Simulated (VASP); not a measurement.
This VASP 6.6.1 run on LaMgO3 needs a look.

run.py

```python
from ase.calculators.vasp import Vasp
from ase.dft.dos import DOS
from ase.spacegroup import crystal

atoms = crystal(
    ['La', 'Mg', 'O'],
    basis=[[0.0, 0.0, 0.0], [0.5, 0.5, 0.5], [0.0, 0.5, 0.5]],
    spacegroup=221,
    setting=1,
    cellpar=[3.945789, 3.945789, 3.945789, 90.0, 90.0, 90.0],
    primitive_cell=True,
)
calc = Vasp(
    directory='calc',
    xc='scan+rvv10',
    pp='PBE',
    setups='minimal',
    prec='Accurate',
    encut=500,
    ediff=1e-06,
    ismear=0,
    sigma=0.1,
    lreal=False,
    lasph=True,
    nelm=5,
    algo='Normal',
    isif=2,
    lwave=False,
    lcharg=False,
    lmaxmix=6,
    lmixtau=True,
    lorbit=11,
    kpts=[7, 7, 7],
    gamma=True,
)
atoms.calc = calc

print('energy (eV):', atoms.get_potential_energy())
print('free energy (eV):', atoms.get_potential_energy(force_consistent=True))
print('forces (eV/A):')
print(atoms.get_forces())
print('stress (eV/A^3, Voigt):', atoms.get_stress())
print('Fermi level (eV):', calc.get_fermi_level())
dos = DOS(calc, width=0.2, window=(-10, 10), npts=201)
print('E - E_F (eV), DOS (1/eV)')
for e, g in zip(dos.get_energies(), dos.get_dos()):
    print(f'{e:8.3f} {g:10.4f}')
```

Potentials or basis: VASP PAW PBE potentials, release 64 (La, Mg, O).

Run with:

```console
$ python run.py
```

Output:

```text
<dir> UserWarning: vdW has been enabled, however no location for the vdw_kernel.bindat file has been specified. Set ASE_VASP_VDW environment variable to copy the vdW kernel.
  warnings.warn(
energy (eV): -93.9379745
free energy (eV): -93.95470473
forces (eV/A):
[[0. 0. 0.]
 [0. 0. 0.]
 [0. 0. 0.]
 [0. 0. 0.]
 [0. 0. 0.]]
stress (eV/A^3, Voigt): [-0.88543373 -0.88543373 -0.88543373 -0.         -0.         -0.        ]
Fermi level (eV): 2.20045791
E - E_F (eV), DOS (1/eV)
 -10.000     0.0001
  -9.900     0.0000
  -9.800     0.0000
  -9.700     0.0000
  -9.600     0.0000
  -9.500     0.0000
[... 193 lines left out ...]
   9.900     0.0000
  10.000     0.0000
```

OUTCAR:

```text
ENCUT = 500.000000
[... 699 lines left out ...]
--------------------------------------------------
tot          6.957  17.085   0.324   0.066  24.433
```

Question: Diagnose the run.

Answer: The run did not converge. The input holds a flaw that was put in on purpose: too few electronic steps (NELM = 5).

Run time: the VASP run behind this (5 atoms in its input) lasted 39 s of wall time on one MPI rank of Intel Xeon Platinum 8488C (Sapphire Rapids). The host was shared, so the time is rough.
